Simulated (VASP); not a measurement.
BP (zinc blende): the cohesive energy from VASP (plane waves, PAW) at several levels of theory. Atoms are spin-polarised in a large box without symmetry, with the spin fixed by Hund's rule, and may not be in the lowest state of each functional; no zero-point energy is added.

```json
[
 {"level": "LDA", "cohesive energy (eV/atom)": "6.30", "error against measurement": "+22.5 %"},
 {"level": "PBE", "cohesive energy (eV/atom)": "5.29", "error against measurement": "+2.9 %"},
 {"level": "PBEsol", "cohesive energy (eV/atom)": "5.72", "error against measurement": "+11.3 %"},
 {"level": "PBE-D3(BJ)", "cohesive energy (eV/atom)": "5.62", "error against measurement": "+9.3 %"},
 {"level": "revTPSS", "cohesive energy (eV/atom)": "5.05", "error against measurement": "-1.7 %"},
 {"level": "r2SCAN", "cohesive energy (eV/atom)": "5.28", "error against measurement": "+2.7 %"}
]
```

Measured: 5.14 eV/atom at 0 K (as given by Daniel Mejia-Rodriguez et al., Physical Review B (2018), arXiv:1807.09216; static lattice: zero-point vibration energy added).

The cell of the LDA run:

```xyz
2
Lattice="0.0000 2.2451 2.2451 2.2451 0.0000 2.2451 2.2451 2.2451 0.0000" Properties=species:S:1:pos:R:3 pbc="T T T"
B      0.0000     0.0000     0.0000
P      1.1225     1.1225     1.1225
```

Only levels that ran to the end are used. Left out are those held back, those with too coarse a band path, GW runs whose mesh misses a band edge, hybrids' fits of cells that aren't cubic and levels without matching references; a question may draw on a part of the rest.
